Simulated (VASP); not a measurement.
# Rb2TaF7 (Pmmn) in VASP: electric field gradients with r2SCAN

Aim: the electric field gradients of Rb2TaF7 with r2SCAN.

Program: VASP 6.6.1. These are calculated values, not measurements. Logs are shortened: lines on timing, memory, paths and dates and some standing lists are left out, and cuts for length are marked.

**1. The cell of the first run**

It takes space group Pmmn (No. 59, orthorhombic). The conventional cell has a = 5.824 Å, b = 5.889 Å, c = 10.465 Å, α = 90.00°, β = 90.00°, γ = 90.00°. Rb (site symmetry mm2) has 10 F at 2.80 to 3.41 Å within 3.7 Å. Within 4.2 Å of Rb (site symmetry mm2) lie 12 F at 2.92 to 3.01 Å and 4 Ta at 3.86 to 3.91 Å and 4 Rb at 4.14 Å. Ta (site symmetry mm2) has 7 F at 1.96 to 2.02 Å within 2.6 Å. Within 2.6 Å of F (site symmetry 1) lie 1 Ta at 1.96 Å and 3 F at 2.45 to 2.54 Å. F (site symmetry mm2) has 1 Ta at 2.02 Å and 4 F at 2.48 Å within 2.7 Å. Within 2.6 Å of F (site symmetry m) lie 1 Ta at 1.96 Å and 3 F at 2.39 to 2.45 Å.

**2. Electric field gradients, r2SCAN**

Input file POSCAR:

```
Rb2TaF7
1.0
    5.8237358200      0.0000000000      0.0000000000
    0.0000000000      5.8889651900      0.0000000000
    0.0000000000      0.0000000000     10.4652365800
Rb Ta F
4 2 14
Direct
    0.0000000000      0.5000000000      0.3623865300
    0.5000000000      0.0000000000      0.6376134700
    0.0000000000      0.0000000000      0.9943984700
    0.5000000000      0.5000000000      0.0056015300
    0.0000000000      0.5000000000      0.7561396700
    0.5000000000      0.0000000000      0.2438603300
    0.7559626500      0.2839897500      0.7981679100
    0.7440373500      0.2160102500      0.2018320900
    0.2559626500      0.7839897500      0.2018320900
    0.2440373500      0.7160102500      0.7981679100
    0.2440373500      0.2839897500      0.7981679100
    0.7440373500      0.7839897500      0.2018320900
    0.2559626500      0.2160102500      0.2018320900
    0.7559626500      0.7160102500      0.7981679100
    0.0000000000      0.5000000000      0.9492149000
    0.5000000000      0.0000000000      0.0507851000
    0.0000000000      0.2968981100      0.6075300300
    0.0000000000      0.7031018900      0.6075300300
    0.5000000000      0.2031018900      0.3924699700
    0.5000000000      0.7968981100      0.3924699700
```

Input file INCAR.step1:

```
  PREC = Accurate
  ENCUT = 520
  ISMEAR = -1
  SIGMA = 0.02
  LREAL = Auto
  LASPH = T
  NELM = 100
  NBANDS = 94
  GGA = PE
  ALGO = Normal
  EDIFF = 1E-4
  LWAVE = T
  LCHARG = F
```

Input file INCAR.step2:

```
  PREC = Accurate
  ENCUT = 520
  EDIFF = 1E-8
  ISMEAR = -1
  SIGMA = 0.02
  LREAL = Auto
  LASPH = T
  NELM = 100
  ALGO = Normal
  ISIF = 2
  LWAVE = F
  LCHARG = F
  METAGGA = R2SCAN
  LMIXTAU = T
  LEFG = T
  NBANDS = 94
  ISTART = 1
```

Input file KPOINTS:

```
regular mesh
0
Gamma
  4 4 2
```

Potentials or basis: VASP PAW PBE potentials, release 64 (Rb_sv, Ta_pv, F).

Launch:

```
$ cat potpaw_PBE.64/Rb_sv/POTCAR potpaw_PBE.64/Ta_pv/POTCAR potpaw_PBE.64/F/POTCAR > POTCAR
$ cp INCAR.step1 INCAR
$ mpirun -np 1 vasp_std > vasp.out
$ cp INCAR.step2 INCAR
$ mpirun -np 1 vasp_std > vasp.out
```

OUTCAR:

```text
PREC = Accurate
   ENCUT = 520
   EDIFF = 1E-8
   ISMEAR = -1
   LREAL = Auto
   LASPH = T
   NELM = 100
   ISIF = 2
   METAGGA = R2SCAN
   ISTART = 1

 ion  position               nearest neighbor table
   1  0.000  0.500  0.362-   8 2.80   9 2.80  12 2.80  13 2.80  17 2.83  18 2.83  19 3.41  20 3.41
                            19 3.41  20 3.41   5 4.12   6 4.32   6 4.32   6 4.32   6 4.32   4 4.74
   2  0.500  0.000  0.638-   7 2.80  10 2.80  11 2.80  14 2.80  19 2.83  20 2.83  17 3.41  18 3.41
                            17 3.41  18 3.41   6 4.12   5 4.32   5 4.32   5 4.32   5 4.32   3 4.74
   3  0.000  0.000  0.994-   8 2.92   9 2.92  12 2.92  13 2.92  16 2.97  16 2.97  15 2.98  15 2.98
                            11 3.01   7 3.01  10 3.01  14 3.01   5 3.86   5 3.86   6 3.91   6 3.91
   4  0.500  0.500  0.006-   7 2.92  10 2.92  11 2.92  14 2.92  15 2.97  15 2.97  16 2.98  16 2.98
                             9 3.01  12 3.01  13 3.01   8 3.01   6 3.86   6 3.86   5 3.91   5 3.91
   5  0.000  0.500  0.756-   7 1.96  10 1.96  11 1.96  14 1.96  17 1.96  18 1.96  15 2.02   3 3.86
                             3 3.86   4 3.91   4 3.91   1 4.12   2 4.32   2 4.32   2 4.32   2 4.32
   6  0.500  0.000  0.244-   8 1.96   9 1.96  12 1.96  13 1.96  19 1.96  20 1.96  16 2.02   4 3.86
                             4 3.86   3 3.91   3 3.91   2 4.12   1 4.32   1 4.32   1 4.32   1 4.32
   7  0.756  0.284  0.798-   5 1.96   2 2.80   4 2.92   3 3.01
   8  0.744  0.216  0.202-   6 1.96   1 2.80   3 2.92   4 3.01
   9  0.256  0.784  0.202-   6 1.96   1 2.80   3 2.92   4 3.01
  10  0.244  0.716  0.798-   5 1.96   2 2.80   4 2.92   3 3.01
  11  0.244  0.284  0.798-   5 1.96   2 2.80   4 2.92   3 3.01
  12  0.744  0.784  0.202-   6 1.96   1 2.80   3 2.92   4 3.01
  13  0.256  0.216  0.202-   6 1.96   1 2.80   3 2.92   4 3.01
  14  0.756  0.716  0.798-   5 1.96   2 2.80   4 2.92   3 3.01
  15  0.000  0.500  0.949-   5 2.02   4 2.97   4 2.97   3 2.98   3 2.98
  16  0.500  0.000  0.051-   6 2.02   3 2.97   3 2.97   4 2.98   4 2.98
  17  0.000  0.297  0.608-   5 1.96   1 2.83   2 3.41   2 3.41
  18  0.000  0.703  0.608-   5 1.96   1 2.83   2 3.41   2 3.41
  19  0.500  0.203  0.392-   6 1.96   2 2.83   1 3.41   1 3.41
  20  0.500  0.797  0.392-   6 1.96   2 2.83   1 3.41   1 3.41

  LATTYP: Found a simple orthorhombic cell.
 ALAT       =     5.8237358200
 B/A-ratio  =     1.0112006059
 C/A-ratio  =     1.7969971344

  Lattice vectors:

 A1 = (   5.8237358200,   0.0000000000,   0.0000000000)
 A2 = (   0.0000000000,   5.8889651900,   0.0000000000)
 A3 = (   0.0000000000,   0.0000000000,  10.4652365800)

Analysis of symmetry for initial positions (statically):
=====================================================================
 Subroutine PRICEL returns:
 Original cell was already a primitive cell.

 Routine SETGRP: Setting up the symmetry group for a
[... 1887 lines left out ...]
  Total        0.2422793      0.6371475      0.3460856      0.0000000      0.0000000      0.0000000
  in kB        1.0815266      2.8442046      1.5449143      0.0000000      0.0000000      0.0000000
  external PRESSURE =       1.8235485 kB  Pullay stress =       0.0000000 kB

 VOLUME and BASIS-vectors are now :
 -----------------------------------------------------------------------------
  energy-cutoff  :      520.00
  volume of cell :      358.91
      direct lattice vectors                 reciprocal lattice vectors
     5.823735820  0.000000000  0.000000000     0.171711086  0.000000000  0.000000000
     0.000000000  5.888965190  0.000000000     0.000000000  0.169809121  0.000000000
     0.000000000  0.000000000 10.465236580     0.000000000  0.000000000  0.095554457

 POSITION                                       TOTAL-FORCE (eV/Angst)
 -----------------------------------------------------------------------------------
      0.00000      2.94448      3.79246         0.000000      0.000000      0.017095
      2.91187      0.00000      6.67278         0.000000      0.000000     -0.017095
      0.00000      0.00000     10.40662         0.000000      0.000000      0.006237
      2.91187      2.94448      0.05862         0.000000      0.000000     -0.006237
      0.00000      2.94448      7.91318         0.000000      0.000000      0.010606
      2.91187      0.00000      2.55206         0.000000      0.000000     -0.010606
[... 12 lines left out ...]
      2.91187      1.19606      4.10729         0.000000      0.000180     -0.013192
      2.91187      4.69291      4.10729         0.000000     -0.000180     -0.013192
 -----------------------------------------------------------------------------------
    total drift:                                0.000000     -0.000000      0.000000

  FREE ENERGIE OF THE ION-ELECTRON SYSTEM (eV)
  ---------------------------------------------------
  free  energy   TOTEN  =      -264.9804933879 eV

  energy  without entropy=     -264.9804933879  energy(sigma->0) =     -264.98049339

 Electric field gradients (V/A^2)
---------------------------------------------------------------------
 ion       V_xx      V_yy      V_zz      V_xy      V_xz      V_yz
---------------------------------------------------------------------
   1      20.733    15.330   -36.063     0.000     0.000     0.000
   2      20.733    15.330   -36.063     0.000    -0.000    -0.000
   3       0.677     3.371    -4.047     0.000    -0.000    -0.000
   4       0.677     3.371    -4.047    -0.000     0.000     0.000
   5     133.067  -132.255    -0.812    -0.000    -0.000     0.000
   6     133.067  -132.255    -0.812    -0.000    -0.000     0.000
[... 12 lines left out ...]
  19     -19.399   -13.664    33.063     0.000     0.000    71.875
  20     -19.399   -13.664    33.063    -0.000     0.000   -71.875
---------------------------------------------------------------------

 Electric field gradients after diagonalization (V/A^2)
 (convention: |V_zz| > |V_xx| > |V_yy|)
----------------------------------------------------------------------
 ion       V_xx      V_yy      V_zz     asymmetry (V_yy - V_xx)/ V_zz
----------------------------------------------------------------------
   1      20.733    15.330   -36.063       0.150
   2      20.733    15.330   -36.063       0.150
   3       3.371     0.677    -4.047       0.666
   4       3.371     0.677    -4.047       0.666
   5    -132.255    -0.812   133.067       0.988
   6    -132.255    -0.812   133.067       0.988
[... 12 lines left out ...]
  19     -65.877   -19.399    85.276       0.545
  20     -65.877   -19.399    85.276       0.545
----------------------------------------------------------------------

           NMR quadrupolar parameters

 Cq : quadrupolar parameter    Cq=e*Q*V_zz/h
 eta: asymmetry parameters     (V_yy - V_xx)/ V_zz
 Q  : nuclear electric quadrupole moment in mb (millibarn)
----------------------------------------------------------------------
 ion       Cq(MHz)       eta       Q (mb)
----------------------------------------------------------------------
   1      -0.087       0.150       1.000
   2      -0.087       0.150       1.000
   3      -0.010       0.666       1.000
   4      -0.010       0.666       1.000
   5       0.322       0.988       1.000
   6       0.322       0.988       1.000
[... 12 lines left out ...]
  19       0.206       0.545       1.000
  20       0.206       0.545       1.000
----------------------------------------------------------------------
```

OSZICAR.step1:

```text
N       E                     dE             d eps       ncg     rms          rms(c)
DAV:   1     0.134406042364E+04    0.13441E+04   -0.86403E+04  3408   0.158E+03
DAV:   2    -0.291287601956E+02   -0.13732E+04   -0.13462E+04  4074   0.399E+02
DAV:   3    -0.131992780393E+03   -0.10286E+03   -0.10251E+03  4072   0.114E+02
DAV:   4    -0.134847005776E+03   -0.28542E+01   -0.28507E+01  5088   0.172E+01
DAV:   5    -0.134950651683E+03   -0.10365E+00   -0.10363E+00  4576   0.263E+00    0.520E+01
DAV:   6    -0.116494908489E+03    0.18456E+02   -0.73271E+01  4056   0.395E+01    0.209E+01
DAV:   7    -0.116620646421E+03   -0.12574E+00   -0.63200E+00  3970   0.902E+00    0.118E+01
DAV:   8    -0.116571150144E+03    0.49496E-01   -0.62422E-01  4082   0.378E+00    0.204E+00
DAV:   9    -0.116552174330E+03    0.18976E-01   -0.11498E-01  3772   0.137E+00    0.461E-01
DAV:  10    -0.116555521714E+03   -0.33474E-02   -0.26929E-02  3972   0.634E-01    0.202E-01
DAV:  11    -0.116555316265E+03    0.20545E-03   -0.37453E-03  4816   0.348E-01    0.110E-01
DAV:  12    -0.116554807167E+03    0.50910E-03   -0.20031E-03  3618   0.439E-01    0.638E-02
DAV:  13    -0.116554590051E+03    0.21712E-03   -0.12671E-03  3984   0.175E-01    0.647E-02
DAV:  14    -0.116554509104E+03    0.80947E-04   -0.40911E-04  3386   0.847E-02
   1 F= -.11655451E+03 E0= -.11655451E+03  d E =-.326606E-12
```

It took 36 min on 1 thread of Intel Xeon 6975P-C (Granite Rapids), shared host; peak memory 0.7 GiB.

Results:

```
Free energy                             : -264.9805 eV
Pressure                                : 0.2 GPa
Largest force                           : 0.017 eV/Å
Band gap on the k mesh                  : 6.24 eV
Largest electric field gradient by atom : Rb -36.1, -4.0 (each value once); Ta +133.1; F +73.8, +89.0, +85.3 (each value once) V/Å²
```

Forces on the atoms (eV/Å):
```
Rb   0.000  0.000  0.017
Rb   0.000  0.000 -0.017
Rb   0.000  0.000  0.006
Rb   0.000  0.000 -0.006
Ta   0.000  0.000  0.011
Ta   0.000  0.000 -0.011
F    0.003 -0.009 -0.002
F   -0.003  0.009  0.002
F    0.003 -0.009  0.002
F   -0.003  0.009 -0.002
F   -0.003 -0.009 -0.002
F   -0.003 -0.009  0.002
F    0.003  0.009  0.002
F    0.003  0.009 -0.002
F    0.000  0.000 -0.007
F    0.000  0.000  0.007
F    0.000  0.000  0.013
F    0.000  0.000  0.013
F    0.000  0.000 -0.013
F    0.000  0.000 -0.013
```

Levels at points of the mesh, in eV from the valence-band top:
```csv
k point,band 74,band 75,band 76,band 77,band 78,band 79,band 80,band 81,band 82,band 83
"(0.00, 0.00, 0.00)",-0.29,-0.10,-0.09,-0.06,0.00,6.24,6.25,6.40,6.40,7.80
"(0.50, 0.00, 0.00)",-0.26,-0.17,-0.17,-0.02,-0.02,6.32,6.32,6.35,6.35,8.68
"(0.00, 0.50, 0.00)",-0.44,-0.11,-0.11,-0.10,-0.10,6.33,6.33,6.40,6.40,8.43
"(0.50, 0.50, 0.00)",-0.33,-0.19,-0.19,-0.08,-0.08,6.36,6.36,6.40,6.40,8.49
"(0.00, 0.00, 0.50)",-0.27,-0.12,-0.06,-0.05,-0.01,6.24,6.26,6.39,6.41,8.03
"(0.50, 0.00, 0.50)",-0.26,-0.17,-0.17,-0.02,-0.02,6.32,6.32,6.34,6.34,8.67
"(0.00, 0.50, 0.50)",-0.43,-0.11,-0.11,-0.09,-0.09,6.33,6.33,6.41,6.41,8.44
"(0.50, 0.50, 0.50)",-0.34,-0.16,-0.16,-0.10,-0.10,6.36,6.36,6.40,6.40,8.49
```

Electric field gradients, principal values (V/Å²):
```
atom    least    middle  greatest (by size)
1 Rb   15.330    20.733             -36.063
2 Rb   15.330    20.733             -36.063
3 Rb    0.677     3.371              -4.047
4 Rb    0.677     3.371              -4.047
5 Ta   -0.812  -132.255             133.067
6 Ta   -0.812  -132.255             133.067
 7 F  -14.812   -59.019              73.831
 8 F  -14.812   -59.019              73.831
 9 F  -14.812   -59.019              73.831
10 F  -14.812   -59.019              73.831
11 F  -14.812   -59.019              73.831
12 F  -14.812   -59.019              73.831
13 F  -14.812   -59.019              73.831
14 F  -14.812   -59.019              73.831
15 F  -41.715   -47.297              89.012
16 F  -41.715   -47.297              89.012
17 F  -19.399   -65.877              85.276
18 F  -19.399   -65.877              85.276
19 F  -19.399   -65.877              85.276
20 F  -19.399   -65.877              85.276
```

Caveat: without QUAD_EFG the Cq values of the log hold for a quadrupole moment of 1 mb, not for the nuclei; the PAW data sets were made with another functional, which shifts forces and pressure a little; spin-orbit coupling is left out, which moves the levels of the heavy elements.
